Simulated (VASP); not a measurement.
# TiGa3 in VASP: single point with PBEsol

Aim: the single point of TiGa3 with PBEsol.

All numbers are computed with VASP 6.6.1; they aren't measurements. Logs are shortened: lines on timing, memory, paths and dates and some standing lists are left out, and cuts for length are marked.

### 1 The cell of the first run

The cell holds a slab with vacuum, 16 atoms: a = 3.746 Å, b = 3.746 Å, c = 23.353 Å, α = 90.00°, β = 90.00°, γ = 90.00°.

### 2 Single point, PBEsol (the distance across one plane changed)

INCAR reads:

```
SYSTEM = TiGa3
PREC     = Accurate       ! precision mode
ENCUT    = 500            ! plane-wave cutoff, eV
EDIFF    = 1E-6           ! SCF threshold, eV
ISMEAR   = 0              ! smearing method
SIGMA    = 0.15           ! smearing width, eV
LREAL    = .FALSE.        ! projectors in reciprocal space
LASPH    = .TRUE.         ! aspherical terms in the spheres
NELM     = 120            ! most SCF steps
ALGO     = Normal         ! electronic algorithm
ISIF     = 2              ! what is computed and relaxed
LWAVE    = .FALSE.        ! write WAVECAR
LCHARG   = .TRUE.         ! write CHGCAR
GGA      = PS             ! functional
LVHAR    = .TRUE.       
NBANDS   = 116            ! bands
GGA_COMPAT= .FALSE.      
KPAR     = 4
```

KPOINTS reads:

```
regular mesh
0
G
  12 12 3
  0 0 0
```

POSCAR reads:

```
TiGa3
1.0
   -3.7455577257      0.0000000000      0.0000000000
    0.0000000000     -3.7455577257      0.0000000000
    0.0000000000      0.0000000000     23.3528247878
Ti Ga
4 12
Direct
    0.5000000000      0.5000000000      0.1393259564
    0.0000000000      0.0000000000      0.6966297819
    0.5000000000      0.5000000000      0.5108618401
    0.0000000000      0.0000000000      0.3250938982
    0.0000000000      0.0000000000      0.1393259564
    0.5000000000      0.5000000000      0.6966297819
    0.0000000000      0.0000000000      0.5108618401
    0.5000000000      0.5000000000      0.3250938982
    0.5000000000      1.0000000000      0.2322099273
    0.0000000000      0.5000000000      0.0464419855
    0.5000000000      1.0000000000      0.6037458110
    1.0000000000      0.5000000000      0.4179778691
    1.0000000000      0.5000000000      0.2322099273
    0.5000000000      0.0000000000      0.0464419855
    1.0000000000      0.5000000000      0.6037458110
    0.5000000000      1.0000000000      0.4179778691
```

Potentials or basis: VASP PAW PBE potentials, release 64 (Ti_sv, Ga_d).

Command:

```sh
> cat potpaw_PBE.64/Ti_sv/POTCAR potpaw_PBE.64/Ga_d/POTCAR > POTCAR
> mpirun -np 4 vasp_std > vasp.out
```

OUTCAR:

```text
SYSTEM = TiGa3
   PREC = Accurate
   ENCUT = 500
   EDIFF = 1E-6
   ISMEAR = 0
   LREAL = .FALSE.
   LASPH = .TRUE.
   NELM = 120
   ISIF = 2
   GGA = PS

 ion  position               nearest neighbor table
   1  0.500  0.500  0.139-   5 2.65   5 2.65   5 2.65   5 2.65  14 2.87   9 2.87   9 2.87  14 2.87
                            10 2.87  10 2.87  13 2.87  13 2.87
   2  0.000  0.000  0.697-   6 2.65   6 2.65   6 2.65   6 2.65  15 2.87  15 2.87  11 2.87  11 2.87

   3  0.500  0.500  0.511-   7 2.65   7 2.65   7 2.65   7 2.65  11 2.87  15 2.87  15 2.87  11 2.87
                            12 2.87  12 2.87  16 2.87  16 2.87
   4  0.000  0.000  0.325-   8 2.65   8 2.65   8 2.65   8 2.65  12 2.87  16 2.87  16 2.87  12 2.87
                            13 2.87   9 2.87   9 2.87  13 2.87
   5  0.000  0.000  0.139-   1 2.65   1 2.65   1 2.65   1 2.65  14 2.87   9 2.87  10 2.87  13 2.87
                            10 2.87   9 2.87  14 2.87  13 2.87
   6  0.500  0.500  0.697-   2 2.65   2 2.65   2 2.65   2 2.65  11 2.87  15 2.87  15 2.87  11 2.87

   7  0.000  0.000  0.511-   3 2.65   3 2.65   3 2.65   3 2.65  15 2.87  15 2.87  11 2.87  11 2.87
                            12 2.87  12 2.87  16 2.87  16 2.87
   8  0.500  0.500  0.325-   4 2.65   4 2.65   4 2.65   4 2.65  16 2.87  16 2.87  12 2.87  12 2.87
                            13 2.87   9 2.87  13 2.87   9 2.87
   9  0.500  0.000  0.232-  13 2.65  13 2.65  13 2.65  13 2.65   5 2.87   5 2.87   1 2.87   1 2.87
                             4 2.87   8 2.87   8 2.87   4 2.87
  10  0.000  0.500  0.046-  14 2.65  14 2.65  14 2.65  14 2.65   5 2.87   1 2.87   1 2.87   5 2.87

  11  0.500  0.000  0.604-  15 2.65  15 2.65  15 2.65  15 2.65   6 2.87   2 2.87   2 2.87   6 2.87
                             3 2.87   7 2.87   7 2.87   3 2.87
  12  0.000  0.500  0.418-  16 2.65  16 2.65  16 2.65  16 2.65   8 2.87   8 2.87   4 2.87   4 2.87
                             3 2.87   3 2.87   7 2.87   7 2.87
  13  0.000  0.500  0.232-   9 2.65   9 2.65   9 2.65   9 2.65   5 2.87   1 2.87   1 2.87   5 2.87
                             4 2.87   8 2.87   8 2.87   4 2.87
  14  0.500  0.000  0.046-  10 2.65  10 2.65  10 2.65  10 2.65   5 2.87   5 2.87   1 2.87   1 2.87

  15  0.000  0.500  0.604-  11 2.65  11 2.65  11 2.65  11 2.65   6 2.87   6 2.87   2 2.87   2 2.87
                             3 2.87   7 2.87   7 2.87   3 2.87
  16  0.500  0.000  0.418-  12 2.65  12 2.65  12 2.65  12 2.65   8 2.87   4 2.87   4 2.87   8 2.87
                             3 2.87   7 2.87   3 2.87   7 2.87

  LATTYP: Found a simple tetragonal cell.
 ALAT       =     3.7455577257
 C/A-ratio  =     6.2348057347

  Lattice vectors:

 A1 = (  -3.7455577257,   0.0000000000,   0.0000000000)
 A2 = (   0.0000000000,  -3.7455577257,   0.0000000000)
 A3 = (   0.0000000000,   0.0000000000,  23.3528247878)

Analysis of symmetry for initial positions (statically):
=====================================================================
 Subroutine PRICEL returns:
 Original cell was already a primitive cell.

 Routine SETGRP: Setting up the symmetry group for a
 simple tetragonal supercell.

 Subroutine GETGRP returns: Found  8 space group operations
 (whereof  8 operations were pure point group operations)
 out of a pool of 16 trial point group operations.

The static configuration has the point symmetry C_4v.

Analysis of symmetry for dynamics (positions and initial velocities):
=====================================================================
 Subroutine PRICEL returns:
 Original cell was already a primitive cell.

 Routine SETGRP: Setting up the symmetry group for a
 simple tetragonal supercell.

 Subroutine GETGRP returns: Found  8 space group operations
 (whereof  8 operations were pure point group operations)
 out of a pool of 16 trial point group operations.

The dynamic configuration has the point symmetry C_4v.

 Subroutine INISYM returns: Found  8 space group operations
 (whereof  8 operations are pure point group operations),
 and found     1 'primitive' translations

----------------------------------------------------------------------------------------

                                     Primitive cell

  volume of cell :     327.6215

  direct lattice vectors                    reciprocal lattice vectors
    -3.745557726  0.000000000  0.000000000    -0.266982936  0.000000000  0.000000000
     0.000000000 -3.745557726  0.000000000     0.000000000 -0.266982936  0.000000000
     0.000000000  0.000000000 23.352824788     0.000000000  0.000000000  0.042821372

  length of vectors
     3.745557726  3.745557726 23.352824788     0.266982936  0.266982936  0.042821372

  position of ions in fractional coordinates (direct lattice)
     0.500000000  0.500000000  0.139325956
     0.000000000  0.000000000  0.696629782
     0.500000000  0.500000000  0.510861840
     0.000000000  0.000000000  0.325093898
     0.000000000  0.000000000  0.139325956
     0.500000000  0.500000000  0.696629782
[... 8 lines left out ...]
     0.000000000  0.500000000  0.603745811
     0.500000000  0.000000000  0.417977869

  ion indices of the primitive-cell ions
   primitive index   ion index
                 1           1
                 2           2
                 3           3
                 4           4
                 5           5
                 6           6
[... 8 lines left out ...]
                15          15
                16          16

----------------------------------------------------------------------------------------

 KPOINTS: regular mesh

Automatic generation of k-mesh.
 Grid dimensions read from file:
 generate k-points for:   12   12    3

 Generating k-lattice:

  Cartesian coordinates                     Fractional coordinates (reciprocal lattice)
    -0.022248578  0.000000000  0.000000000     0.083333333  0.000000000  0.000000000
     0.000000000 -0.022248578  0.000000000     0.000000000  0.083333333  0.000000000
     0.000000000  0.000000000  0.014273791     0.000000000  0.000000000  0.333333333

  Length of vectors
     0.022248578  0.022248578  0.014273791

  Shift w.r.t. Gamma in fractional coordinates (k-lattice)
     0.000000000  0.000000000  0.000000000

 Subroutine IBZKPT returns following result:
 ===========================================

 Found     56 irreducible k-points:

 Following reciprocal coordinates:
            Coordinates               Weight
  0.000000  0.000000  0.000000      1.000000
  0.083333  0.000000  0.000000      4.000000
  0.166667  0.000000  0.000000      4.000000
  0.250000  0.000000  0.000000      4.000000
  0.333333  0.000000  0.000000      4.000000
  0.416667  0.000000  0.000000      4.000000
[... 16 lines left out ...]
  0.333333  0.333333  0.000000      4.000000
  0.416667  0.333333  0.000000      8.000000
 [... further k-points ...]
   k-points           NKPTS =     56   k-points in BZ     NKDIM =     56   number of bands    NBANDS=    116
   number of dos      NEDOS =    301   number of ions     NIONS =     16
   total plane-waves  NPLWV = 141120
   dimension x,y,z NGX =    28 NGY =   28 NGZ =  180
   dimension x,y,z NGXF=    56 NGYF=   56 NGZF=  360
   ions per type =               4  12
   NGX,Y,Z   is equivalent  to a cutoff of  12.43, 12.43, 12.81 a.u.
   NGXF,Y,Z  is equivalent  to a cutoff of  24.86, 24.86, 25.63 a.u.
 SYSTEM =  TiGa3
   PREC   = accura    normal or accurate (medium, high low for compatibility)
   ISTART =      0    job   : 0-new  1-cont  2-samecut
   ICHARG =      2    charge: 1-file 2-atom 10-const
   ISPIN  =      1    spin polarized calculation?
   LNONCOLLINEAR =      F non collinear calculations
   LSORBIT =      F    spin-orbit coupling
   LASPH  =      T    aspherical Exc in radial PAW
   ENCUT  =  500.0 eV  36.75 Ry    6.06 a.u.   6.83  6.83 42.58*2*pi/ulx,y,z
   NELM   =    120;   NELMIN=  2; NELMDL= -5     # of ELM steps
   EDIFF  = 0.1E-05   stopping-criterion for ELM
   LREAL  =      F    real-space projection
   EDIFFG = 0.1E-04   stopping-criterion for IOM
   NSW    =      0    number of steps for IOM
   IBRION =     -1    ionic relax: 0-MD 1-quasi-New 2-CG
   NFREE  =      0    steps in history (QN), initial steepest desc. (CG)
   ISIF   =      2    stress and relaxation
   ISYM   =      2    0-nonsym 1-usesym 2-fastsym
   POTIM  = 0.5000    time-step for ionic-motion
   TEBEG  =    0.0;   TEEND  =   0.0 temperature during run
   PSTRESS=    0.0 pullay stress
   NELECT =     204.0000    total number of electrons
   NUPDOWN=      -1.0000    fix difference up-down
   EMIN   =  10.00;   EMAX   =-10.00  energy-range for DOS
   EFERMI =   0.00;   METHOD = LEGACY
   ISMEAR =     0;   SIGMA  =   0.15  broadening in eV -4-tet -1-fermi 0-gaus
   EFERMI_NEDOS =   21; number of points for ismear=-14 and -15
   IALGO  =     38    algorithm
   IMIX   =      4    mixing-type and parameters
     AMIX     =   0.40;   BMIX     =  1.00
     AMIX_MAG =   1.60;   BMIX_MAG =  1.00
  volume/ion in A,a.u.               =      20.48       138.18
  Fermi-wavevector in a.u.,A,eV,Ry     =   1.397958  2.641757 26.589678  1.954286
  Thomas-Fermi vector in A             =   2.521163
   LORBIT       =      0    0 simple, 1 ext, 2 COOP (PROOUT), +10 PAW based schemes
   GGA     = PS    functional components
   LHFCALC =     F    Hartree Fock is set to
   AEXX    =    0.0000 exact exchange contribution
   IVDW    =     0    specifies the selected vdW correction
   LEPSILON=     F    determine dielectric tensor
   LRPA    =     F    only Hartree local field effects (RPA)
 non-spin polarized calculation
 Gauss-broadening in eV      SIGMA  =   0.15
  energy-cutoff  :      500.00
  volume of cell :      327.62
 maximum number of plane-waves:      8388
 NGX is ok and might be reduce to    28
   NGX = 13   NGY = 13   NGZ = 85

 number of electron     204.0000061 magnetization

 Free energy of the ion-electron system (eV)
  ---------------------------------------------------
  ext. energy  EPLUGINS =         0.00000000
  ---------------------------------------------------
  free energy    TOTEN  =       -77.57152563 eV

  energy without entropy =      -77.46214396  energy(sigma->0) =      -77.51683479

 E-fermi :   4.8293     XC(G=0):  -9.8381

 val. band max:        4.8196344419   @ k =   0.5000   0.3333   0.3333
 cond. band min:       4.8341916878   @ k =   0.5000   0.5000   0.0000
 fundamental gap:      0.0145572459
 Fermi energy:         4.8292839971

 k-point     1 :       0.0000    0.0000    0.0000
  band No.  band energies     occupation
      1     -51.9082      2.00000
      2     -51.7233      2.00000
      3     -51.6801      2.00000
      4     -51.6731      2.00000
      5     -28.4403      2.00000
      6     -28.2045      2.00000
[... 106 lines left out ...]
    113       6.5428      0.00000
    114       7.0852      0.00000

 k-point     2 :       0.0833    0.0000    0.0000
  band No.  band energies     occupation
      1     -51.9081      2.00000
      2     -51.7232      2.00000
      3     -51.6800      2.00000
      4     -51.6730      2.00000
      5     -28.4401      2.00000
      6     -28.2068      2.00000
[... 2566 lines left out ...]
 k-point    24 :       0.4167    0.3333    0.0000
  band No.  band energies     occupation
      1     -51.9054      2.00000
      2     -51.7203      2.00000
      3     -51.6771      2.00000
      4     -51.6700      2.00000
      5     -28.4356      2.00000
      6     -28.2321      2.00000
[... 106 lines left out ...]
    113       6.6803      0.00000
    114       6.7812      0.00000

 [... further k-points ...]

 [bands above 114 left out]

------------------------ aborting loop because EDIFF is reached ----------------------------------------

  FORCE on cell =-STRESS in cart. coord.  units (eV):
  Direction    XX          YY          ZZ          XY          YZ          ZX
  --------------------------------------------------------------------------------------
  -------------------------------------------------------------------------------------
  Total       -1.6317226     -1.6317226     -0.5229491      0.0000000      0.0000000      0.0000000
  in kB       -7.9796623     -7.9796623     -2.5573935      0.0000000      0.0000000      0.0000000
  external PRESSURE =      -6.1722394 kB  Pullay stress =       0.0000000 kB

 VOLUME and BASIS-vectors are now :
 -----------------------------------------------------------------------------
  energy-cutoff  :      500.00
  volume of cell :      327.62
      direct lattice vectors                 reciprocal lattice vectors
    -3.745557726  0.000000000  0.000000000    -0.266982936  0.000000000  0.000000000
     0.000000000 -3.745557726  0.000000000     0.000000000 -0.266982936  0.000000000
     0.000000000  0.000000000 23.352824788     0.000000000  0.000000000  0.042821372

 POSITION                                       TOTAL-FORCE (eV/Angst)
 -----------------------------------------------------------------------------------
     -1.87278     -1.87278      3.25365         0.000000      0.000000      0.010443
      0.00000      0.00000     16.26827         0.000000     -0.000000     -0.720289
     -1.87278     -1.87278     11.93007         0.000000      0.000000     -0.136388
      0.00000      0.00000      7.59186         0.000000     -0.000000     -0.023314
      0.00000      0.00000      3.25365         0.000000     -0.000000     -0.081524
     -1.87278     -1.87278     16.26827         0.000000      0.000000      0.559378
[... 8 lines left out ...]
      0.00000     -1.87278     14.09917         0.000000     -0.000000      0.168761
     -1.87278      0.00000      9.76096         0.000000     -0.000000     -0.020958
 -----------------------------------------------------------------------------------
    total drift:                               -0.000000     -0.000000      0.000377

  FREE ENERGIE OF THE ION-ELECTRON SYSTEM (eV)
  ---------------------------------------------------
  free  energy   TOTEN  =       -77.5715256284 eV

  energy  without entropy=      -77.4621439555  energy(sigma->0) =      -77.51683479
```

It took 12 min on 4 MPI ranks of Intel Xeon 6975P-C (Granite Rapids), shared host; peak memory 1.3 GiB.

What came out:

- Free energy: -77.5715 eV
- Largest force: 0.720 eV/Å
- Band gap on the k mesh: zero (bands 102 and 103 overlap by 1.15 eV)

Forces on the atoms (eV/Å):
```
Ti   0.000  0.000  0.010
Ti   0.000  0.000 -0.720
Ti   0.000  0.000 -0.136
Ti   0.000  0.000 -0.023
Ga   0.000  0.000 -0.082
Ga   0.000  0.000  0.559
Ga   0.000  0.000 -0.032
Ga   0.000  0.000  0.079
Ga   0.000  0.000 -0.039
Ga   0.000  0.000  0.063
Ga   0.000  0.000  0.169
Ga   0.000  0.000 -0.021
Ga   0.000  0.000 -0.039
Ga   0.000  0.000  0.063
Ga   0.000  0.000  0.169
Ga   0.000  0.000 -0.021
```

Caveat: the cell differs from its parent crystal (the distance across one plane changed); there is no dipole correction, which matters where the two faces differ; the PAW data sets were made with another functional, which shifts forces and pressure a little.
